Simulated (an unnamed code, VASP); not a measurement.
# Cross-check of MnAs between VASP and the unnamed code, part 2 of 2

Wanted: the spread between two codes on one cell, functional and k mesh. The cell is taken from a series of VASP runs on this material, whose earlier steps may have relaxed, scaled or displaced it; both programs get it as it stands.

VASP 6.6.1 and the unnamed code.

So far: The starting structure; VASP: relaxation of cell and atoms, LDA, DFT+U.

### Step 3. The unnamed code: relaxation of cell and atoms, LDA, DFT+U

Level of this step: the unnamed code beside VASP: Kohn-Sham DFT, plane waves, LDA, DFT+U (unnamed code).

The unnamed code runs on its default PAW (the set named soft_2) files.

The same cell, functional (in two slightly different forms), mesh and smearing now go to the unnamed code, which takes its cutoff from its data sets.

input.yaml

```yaml
crystal:
  lattice:
    - [3.7558239686, 0.0, 0.0]
    - [-1.8779119843, 3.2526389689, 0.0]
    - [0.0, 0.0, 5.7618927829]
  atoms:
    - { symbol: As, position: [0.3333333333, 0.6666666667, 0.25] }
    - { symbol: As, position: [0.6666666667, 0.3333333333, 0.75] }
    - { symbol: Mn, position: [0.0, 0.0, 0.5], spin: 4.0 }
    - { symbol: Mn, position: [0.0, 0.0, 0.0], spin: 4.0 }
hamiltonian:
  xc: lda
  pseudopotentials: { kind: paw }
  hubbard: { sites: [{ species: Mn, l: d, u_eff: 3.9 }] }
magnetization:
  spin_polarized: true
kpoints:
  mp_grid: { grid: [12, 12, 6] }
scf:
  occupations: { method: methfessel_paxton, width: 0.15 }
relax:
  f_tol: 0.01
  max_steps: 60
  cell: { stress_tol: 0.05 }
output:
  forces: true
  stress: true
  write_density: true
  write_potential: true
  elf: true
  volumetric_format: npy
```

Launch:

```console
$ dft run input.yaml --threads 4 --pin off --max-ram 9216MiB --backend cpu --events-out ev --progress --plain --runs-dir out
```

Numbers of over 12 decimals in the logs are rounded to 6 here.

What it wrote:

```text
As: projections on atomic orbitals take those of the free atom [Ar] 3d10 4s2 4p3, of charge +0.00 (hamiltonian.pseudopotentials.projection_atoms); the dataset's partial waves leave at most 1.7e-6 of an orbital's norm unspanned inside its sphere
Mn: projections on atomic orbitals take those of the free atom [Ne] 3s2 3p6 3d5 4s2, of charge +0.00 (hamiltonian.pseudopotentials.projection_atoms); the dataset's partial waves leave at most 9.0e-7 of an orbital's norm unspanned inside its sphere
Engine: dft, aarch64-unknown-linux-gnu
Pseudopotentials: kind: paw
Pseudopotential: As, paw, valence charge 15, recommended cutoff 420 eV (normal), As.paw
Pseudopotential: Mn, paw, valence charge 15, recommended cutoff 420 eV (normal), Mn.paw
Functional definition: SPW92
  exchange = slater_x
  correlation = pw_c
Crystal: 4 atoms, lattice volume = 70.389 Å³
Basis set: ecut = 420 eV, 1399 PW (Γ)
Bands: 41, of which v1, the nominal top of the filled ones, is band 30 counted from 1 (29 counted from 0)
Symmetry: 24 space group operations
Space group: P63/mmc (ITA 194), of the structure as read, at distance tolerance 4.1e-5 Å
Magnetic group: BNS 194.263 (UNI 1493), of the structure as read, at distance tolerance 4.1e-5 Å
k-points: 76 of 864
Non-local potential: As, projectors of the file, l = 0: 2, l = 1: 2, l = 2: 3, l = 3: 1
Non-local potential: Mn, projectors of the file, l = 0: 3, l = 1: 2, l = 2: 3, l = 3: 1
PAW form: soft (Blöchl's): semilocal exchange-correlation on the pseudo side does not see the compensation charge
PAW frozen core: As, regenerated for the run's functional, and the local potential with it (the file was generated under x = pbe(κ = 0.804, μ = 0.219515), c = pbe(β = 0.066725))
PAW frozen core: Mn, regenerated for the run's functional, and the local potential with it (the file was generated under x = pbe(κ = 0.804, μ = 0.219515), c = pbe(β = 0.066725))
PAW one-centre angular grid: As, 590 points (default); XC on 64 Gauss nodes
PAW one-centre angular grid: Mn, 590 points (default); XC on 64 Gauss nodes
Initial density: superposition of atomic densities (chi_scale 0.1, normalization cell)
Starting moments: Σ|m| = 8 μB on 2 of 4 sites
Initial wavefunctions: pseudopotential atomic-orbital guess
Functional: x = slater, c = lda
iter 1 solved again at ethr=5.25e-4 eV; its pass at ethr=3.10e-3 eV (dr2=3.15e-1 eV) is discarded
SCF iter   1: F=—  HF=-17225.889069 eV  |F-HF|=—  |Δ(HF+E_count)|=         —  Δρ=3.15e-2 (↑3.15e-2 ↓2.91e-2)  dr2=3.18e-1  dr2_m=5.14e-1  M=7.976 μB ∫|m|=8.832 μB  β_m=1.00  ethr=5.25e-4  ⟨swp⟩=1.0  Hψ=27896  notcnv=0
preconditioner: auto → Kerker (q_TF=auto, 2.657 Å⁻¹)  [metal: Δε(μ)=0.009 eV  Ē_g=9.245 eV  σ=0.150 eV  W_gap=0.03  n_scr=22 (ndim 8)  ℏωp=21.7 eV  f_vac=0.000  D(μ)=1.37/eV (n_scr^D=2)]
spin=Collinear: Kerker preconditioning applied to the charge; magnetization (m = ρ↑ − ρ↓) channel mixes plain (no charge-response kernel on spin).
SCF iter   2: F=—  HF=-17226.016744 eV  |F-HF|=—  |Δ(HF+E_count)|=   1.28e-1  Δρ=9.39e-3 (↑8.97e-3 ↓9.39e-3)  dr2=2.13e-1  dr2_m=5.12e-3  M=7.957 μB ∫|m|=8.984 μB  β_m=1.00  ethr=5.25e-4  ⟨swp⟩=1.6  Hψ=7372  notcnv=0
SCF iter   3: F=—  HF=-17226.054270 eV  |F-HF|=—  |Δ(HF+E_count)|=         —  Δρ=3.42e-3 (↑3.42e-3 ↓2.52e-3)  dr2=1.56e-2  dr2_m=4.10e-4  M=7.971 μB ∫|m|=9.019 μB  β_m=1.00  ethr=3.55e-4  ⟨swp⟩=2.0  Hψ=9927  notcnv=0  defer=98
Mixer restart at iter 3: flushing history
SCF iter   4: F=—  HF=-17226.106800 eV  |F-HF|=—  |Δ(HF+E_count)|=   5.25e-2  Δρ=1.64e-3 (↑1.57e-3 ↓1.64e-3)  dr2=6.96e-3  dr2_m=4.52e-4  M=7.981 μB ∫|m|=9.022 μB  β_m=1.00  ethr=2.59e-5  ⟨swp⟩=2.0  Hψ=9738  notcnv=0  defer=98
SCF iter   5: F=—  HF=-17226.134512 eV  |F-HF|=—  |Δ(HF+E_count)|=   2.77e-2  Δρ=1.39e-3 (↑1.39e-3 ↓1.14e-3)  dr2=6.33e-3  dr2_m=1.20e-4  M=7.989 μB ∫|m|=9.023 μB  β_m=1.00  ethr=1.16e-5  ⟨swp⟩=1.6  Hψ=8053  notcnv=0  defer=98
SCF iter   6: F=—  HF=-17226.151934 eV  |F-HF|=—  |Δ(HF+E_count)|=   1.74e-2  Δρ=2.39e-3 (↑2.39e-3 ↓2.23e-3)  dr2=1.25e-2  dr2_m=7.14e-5  M=8.003 μB ∫|m|=9.043 μB  β_m=1.00  ethr=1.05e-5  ⟨swp⟩=2.0  Hψ=11394  notcnv=0  defer=98
SCF iter   7: F=—  HF=-17226.157857 eV  |F-HF|=—  |Δ(HF+E_count)|=   5.92e-3  Δρ=8.29e-4 (↑4.26e-4 ↓8.29e-4)  dr2=5.31e-4  dr2_m=1.42e-4  M=8.005 μB ∫|m|=9.040 μB  β_m=1.00  ethr=1.05e-5  ⟨swp⟩=2.0  Hψ=8928  notcnv=0  defer=96
SCF iter   8: F=—  HF=-17226.161911 eV  |F-HF|=—  |Δ(HF+E_count)|=   4.05e-3  Δρ=6.46e-4 (↑6.46e-4 ↓4.40e-4)  dr2=6.31e-4  dr2_m=1.95e-5  M=8.006 μB ∫|m|=9.034 μB  β_m=0.30  ethr=8.85e-7  ⟨swp⟩=2.0  Hψ=10074  notcnv=0  defer=94
Mixer restart at iter 8: flushing history
spin-set hold released at iteration 8 (site moments contracting): the magnetisation degrees of freedom join the quasi-Newton model from the next iteration; the mixer history was flushed
SCF iter   9: F=—  HF=-17226.164509 eV  |F-HF|=—  |Δ(HF+E_count)|=   2.60e-3  Δρ=3.65e-4 (↑3.65e-4 ↓2.76e-4)  dr2=2.06e-4  dr2_m=1.33e-5  M=8.008 μB ∫|m|=9.034 μB  β_m=0.64  ethr=8.85e-7  ⟨swp⟩=2.1  Hψ=9708  notcnv=0  defer=94
[...]
SCF iter   8: F=—  HF=-17226.168183 eV  |F-HF|=—  |Δ(HF+E_count)|=   4.47e-3  Δρ=5.45e-4 (↑4.60e-4 ↓5.45e-4)  dr2=1.43e-4  dr2_m=1.21e-4  M=8.027 μB ∫|m|=9.104 μB  β_m=0.65  ethr=9.93e-7  ⟨swp⟩=2.2  Hψ=10121  notcnv=0  defer=93
SCF iter   9: F=—  HF=-17226.166862 eV  |F-HF|=—  |Δ(HF+E_count)|=         —  Δρ=3.38e-4 (↑3.38e-4 ↓2.80e-4)  dr2=1.49e-4  dr2_m=7.76e-6  M=8.030 μB ∫|m|=9.104 μB  β_m=0.65  ethr=2.38e-7  ⟨swp⟩=2.0  Hψ=11299  notcnv=0  defer=93
Mixer restart at iter 9: flushing history
iteration 9: the input's own smearing fills from here on; a Gaussian of 0.15 eV has filled iterations ahead of it
SCF iter  10: F=—  HF=-17226.166843 eV  |F-HF|=—  |Δ(HF+E_count)|=   1.90e-5  S|Δr|=    0.00e0  Δρ=2.56e-4 (↑2.56e-4 ↓1.91e-4)  dr2=1.16e-4  dr2_m=4.15e-6  M=8.030 μB ∫|m|=9.102 μB  β_m=0.55  ethr=2.38e-7  ⟨swp⟩=2.0  Hψ=10663  notcnv=0  defer=93
SCF iter  11: F=—  HF=-17226.166820 eV  |F-HF|=—  |Δ(HF+E_count)|=   2.26e-5  S|Δr|=    0.00e0  Δρ=8.80e-5 (↑3.68e-5 ↓8.80e-5)  dr2=9.79e-6  dr2_m=9.03e-7  M=8.030 μB ∫|m|=9.102 μB  β_m=0.78  ethr=1.93e-7  ⟨swp⟩=2.2  Hψ=9010  notcnv=0  defer=93
SCF iter  12: F=—  HF=-17226.166822 eV  |F-HF|=—  |Δ(HF+E_count)|=   2.07e-6  S|Δr|=    0.00e0  Δρ=2.81e-5 (↑2.81e-5 ↓1.47e-5)  dr2=1.13e-6  dr2_m=6.84e-8  M=8.030 μB ∫|m|=9.102 μB  β_m=0.89  ethr=1.63e-8  ⟨swp⟩=1.6  Hψ=7304  notcnv=0  defer=93
SCF iter  13: F=—  HF=-17226.166822 eV  |F-HF|=—  |Δ(HF+E_count)|=   1.14e-7  S|Δr|=    0.00e0  Δρ=8.63e-6 (↑8.63e-6 ↓6.08e-6)  dr2=1.35e-7  dr2_m=2.91e-9  M=8.030 μB ∫|m|=9.102 μB  β_m=0.81  ethr=1.88e-9  ⟨swp⟩=2.0  Hψ=9351  notcnv=0  defer=93
iter 14 met the thresholds in force, and the SCF goes on: an eigenvalue changes by 0.69 meV, over its tolerance of 0.50 meV (output.eigenvalues, Limitations)
SCF iter  14: F=-17226.166822 eV  HF=-17226.166822 eV  |F-HF|=2.44e-8  |Δ(HF+E_count)|=   6.63e-8  S|Δr|=    0.00e0  Δρ=6.20e-6 (↑6.20e-6 ↓2.64e-6)  dr2=4.54e-8  dr2_m=3.87e-9  M=8.030 μB ∫|m|=9.102 μB  β_m=0.91  ethr=1.67e-10  ⟨swp⟩=3.0  Hψ=14065  notcnv=0
SCF iter  15: F=-17226.166822 eV  HF=-17226.166822 eV  |F-HF|=1.55e-9  |Δ(HF+E_count)|=   4.62e-9  S|Δr|=    0.00e0  Δρ=1.50e-6 (↑1.50e-6 ↓8.71e-7)  dr2=3.69e-9  dr2_m=3.29e-10  M=8.030 μB ∫|m|=9.102 μB  ethr=7.57e-11  ⟨swp⟩=1.3  Hψ=15716  notcnv=0
SCF 1 converged in 15 iterations: F = -17226.166822 eV  dr2 = 3.69e-9
a single-point calculation of the run's input, under the relaxation's own `scf.mixing.negative_modes` where the relaxation goes by `scf.lower_state_search: light` itself or types `scf.max_iter`, was made at the relaxed geometry, from the atoms, in 15 SCF iterations in all. It converged +0.0 meV from the relaxation's final energy, with moments (-0.20, -0.20, 4.06, 4.06 Bohr magnetons, atom by atom), which does not count as lower, and the relaxation's result stands. No further magnetic order was relaxed to its end, and one can end lower (see `relax.adjacent_minimum`). Of the state that the single point found these notices stand: [rest of the remark cut]
SCF converged after 7 iterations
Stability not checked: this state was not tested for a lower state beside it, because cold or Methfessel-Paxton smearing, or corrected tetrahedra, fill the levels in a way that the test cannot read (fill_not_monotonic; see scf.lower_state_search)
Magnetization: 8.0298 μB (34.0149 up, 25.9851 down)
Absolute magnetization: 9.0983 μB (∫|ρ↑−ρ↓|, with the PAW one-centre terms)
Spin contamination: 0.5864 ħ² per cell (⟨S²⟩ above its minimum at these occupations)
Per-site moments (μB) at R_I (Å): [(-0.203787, 1.078884), (-0.203787, 1.078884), (4.055927, 1.078884), (4.055927, 1.078884)]
Free energy (F): -17226.166822 eV
Harris-Foulkes:  -17226.166822 eV  (|F-HF|=2.55e-11)
Internal energy: -17226.166678 eV  (E = F + TS)
E sigma→0 (E₀):  -17226.166786 eV
Entropy (-TS):   -0.000144 eV (-0.036 meV/atom)
Fermi energy:    12.336153 eV
--- Per-component energies (eV) ---
  E_band       = -991.378085
  E_kinetic    = 809.047584
  E_local      = -7345.526725  (includes V_loc(G=0)·N_el)
  E_nonlocal   = -823.366324
  E_hartree    = 3492.762551
  E_xc         = -380.719447
  E_vxc        = -445.842604  (∫ρ·V_xc dr)
  E_hubbard    = 2.445386  (on-site DFT+U / exact-exchange correction)
  E_vhub       = -16.292648  (the Hubbard potential's part of the band-sum identity)
  E_paw        = -6000.443387  (= ΣΔE_a)
  E_vpaw       = -154.922933  (= ΣTr[D̂ρ^β])
  E_aug_tail   = -0.000003  (compensation charges beyond the density's cutoff)
  E_ewald      = -6985.284680
  E_core_change = 4.918366  (= ΣΔE_core)
  E_smearing   = -0.000144  (= −TS)
  E_closure    = -0.000000  (closes the sum)
  Σ components = -17226.166822   (vs F -17226.166822, Δ=0.00e0)
--- Forces (eV/Å), atoms counted from 1 ---
  atom   1  As    -0.00000000    -0.00000000    -0.00000000
  atom   2  As     0.00000000     0.00000000     0.00000000
  atom   3  Mn     0.00000000     0.00000000     0.00000000
  atom   4  Mn     0.00000000     0.00000000     0.00000000
  max |Σ_I F_I| component: 1.73e-18 eV/Å
--- Stress (GPa, compression-positive) ---
        0.048211      -0.000000      -0.000000
       -0.000000       0.048211      -0.000000
       -0.000000      -0.000000       0.035646
  P = ⅓ Tr σ = 0.0440 GPa (0.440 kbar)
--- Band table (eV; the first three rows and the last of 152) ---
  k-point 0 ↑: bands = [... 26 lower, 7.1365, 7.1365, 7.8042, 7.8042, 9.2990, 12.7394, 12.7394, 13.5765, ... 7 higher]
  k-point 1 ↑: bands = [... 26 lower, 7.0934, 7.0934, 7.7039, 7.7039, 9.3012, 12.8117, 12.8909, 12.8909, ... 7 higher]
  k-point 2 ↑: bands = [... 26 lower, 7.0213, 7.0213, 7.4660, 7.4660, 9.4941, 11.4572, 13.2667, 13.2667, ... 7 higher]
  k-point 75 ↓: bands = [... 26 lower, 14.0178, 14.0178, 14.2600, 14.2600, 14.5728, 14.5728, 15.1032, 15.1032, ... 7 higher]
--- Relaxed structure (2 steps of the walk, 2 accepted, 1 SCFs on fresh bases) ---
  F+E_penalty+E_count = -17226.16682211 eV   max|allowed force component| = 3.036e-18 eV/Å   (the final SCF, on the basis selected at the relaxed cell)
  cell:  # Å, volume = 71.4411 Å³
    - [3.760910, 0.0, 0.0]
    - [-1.880455, 3.257043, 0.0]
    - [0.0, 0.0, 5.832192]
  atoms:
    - { symbol: As, position: [0.333333, 0.666667, 0.250000] }
    - { symbol: As, position: [0.666667, 0.333333, 0.75] }
    - { symbol: Mn, position: [0, 0, 0.500000] }
    - { symbol: Mn, position: [0, 0, 0.0] }
```

The job ended after 61 s (4 threads of Arm Neoverse N1, shared host; peak memory 0.75 GiB).

### Step 4. Differences

Known differences besides the potentials themselves: U acts on the PAW sphere in VASP and on atomic orbitals in the unnamed code, so only states and trends compare; the two LDA forms differ slightly; both relaxations stop at a tolerance, which leaves soft axes loose, and VASP keeps its plane-wave basis; the data sets hold 60 valence electrons in the unnamed code (default PAW (the set named soft_2) files) and 36 in VASP; the cutoff is 420 eV in the unnamed code and 450 eV in VASP; VASP's log shows a relativistic correction to its local exchange, the unnamed code's none; the unnamed code adds a Pulay correction to the stress that steers its cell, VASP none; site moments are counted in spheres of each program's own size. Total energies have different zeros and are not compared.

Compared:

```tsv
quantity	unnamed code	VASP	difference
volume (Å³)	71.44	70.11	+1.90 %
edge a after relaxation, in the typed setting (Å)	3.761	3.738	+0.61 %
edge c after relaxation, in the typed setting (Å)	5.832	5.794	+0.66 %
total moment (μB)	8.03	7.93	+0.10
moment on Mn3 (μB)	4.06	4.07	-0.01
moment on Mn4 (μB)	4.06	4.07	-0.01
moment on As1 (μB)	-0.20	-0.17	-0.03
moment on As2 (μB)	-0.20	-0.17	-0.03
```

The walks stopped with 0.04 GPa left in the unnamed code and -0.01 GPa in VASP; each walk ends within a tolerance, so the volume difference is uncertain by about these residues over the bulk modulus, most in soft cells.

### Step 5. What came out

* difference in total moment (relaxation of cell and atoms, LDA, DFT+U): 0.097 μB
* difference in volume (relaxation of cell and atoms, LDA, DFT+U): +1.9 %

In words: The difference in total moment is 0.097 μB (relaxation of cell and atoms, LDA, DFT+U). Among the rows given in per cent, the largest difference of the relaxation of cell and atoms, LDA, DFT+U pair is in volume, +1.9 %. How closely two codes agree says nothing of how well the functional describes the real material.

[Lines on the potential files, build, host, timing and source positions are cut from VASP's logs without a mark.]

[Logs are printed without paths, hosts, clocks, repeated set-up lines and the standing remarks that a program may print on its own settings, such as how far it seeks lower states.]

[Hosts, paths, dates, database ids (printed as entryN), source tags and the programs' standing remarks are cut or masked in the printed files.]
